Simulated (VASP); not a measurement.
The system is RbBiO3.

```
Rb Bi O
1.0
     4.25982    0.00000    0.00000
     0.00000    4.25982    0.00000
     0.00000    0.00000    4.25982
Rb Bi O
1 1 3
Direct
  0.00000 0.00000 0.00000
  0.50000 0.50000 0.50000
  0.50000 0.50000 0.00000
  0.50000 0.00000 0.50000
  0.00000 0.50000 0.50000
```

```yaml
Program: VASP 6.6.1
Task: relaxation of cell and atoms
Functional: BLYP
Dispersion: D3(BJ)
Potentials_or_basis: VASP PAW PBE potentials, release 64 (Rb_sv, Bi_d, O)
Cutoff: 600 eV
k_mesh: 5 × 5 × 5
Occupations: fermi-dirac, width 0.05 eV
Spin: no spin polarisation
```

At the start: pressure 4.0 GPa; volume 15.46 Å³/atom.

Problem. How do energy, volume and symmetry change on relaxing?

Solution. Over 3 steps the energy falls by 8.8 meV/atom and the volume is 16.19 Å³/atom (+4.7 %); space group Pm-3m (No. 221, to 0.1 Å) before and after.

The path:
```csv
step,energy change (eV),largest force (eV/Å),pressure (GPa),volume (Å³)
1,0.0000,0.0000,4.00,77.30
2,-0.0420,0.0000,-0.73,81.70
3,-0.0438,0.0000,-0.03,80.93
```

Final structure:
```cif
data_structure
_symmetry_space_group_name_H-M 'P 1'
_symmetry_Int_Tables_number 1
_cell_length_a 4.3255
_cell_length_b 4.3255
_cell_length_c 4.3255
_cell_angle_alpha 90.000
_cell_angle_beta 90.000
_cell_angle_gamma 90.000
_cell_volume 80.93
loop_
_atom_site_label
_atom_site_type_symbol
_atom_site_fract_x
_atom_site_fract_y
_atom_site_fract_z
_atom_site_occupancy
Rb1 Rb 0.00000 0.00000 0.00000 1
Bi1 Bi 0.50000 0.50000 0.50000 1
O1 O 0.50000 0.50000 0.00000 1
O2 O 0.50000 0.00000 0.50000 1
O3 O 0.00000 0.50000 0.50000 1
```

Caveat: the PAW data sets were made with another functional, which shifts forces and pressure a little.

Run time: the BLYP+D3(BJ) cell relaxation behind this (5 atoms in its input) took 2.4 min (wall time) on one MPI rank of AMD EPYC (Zen 3). The command was `mpirun -np 1 vasp_std > vasp.out`. The host was shared, so the time is rough.
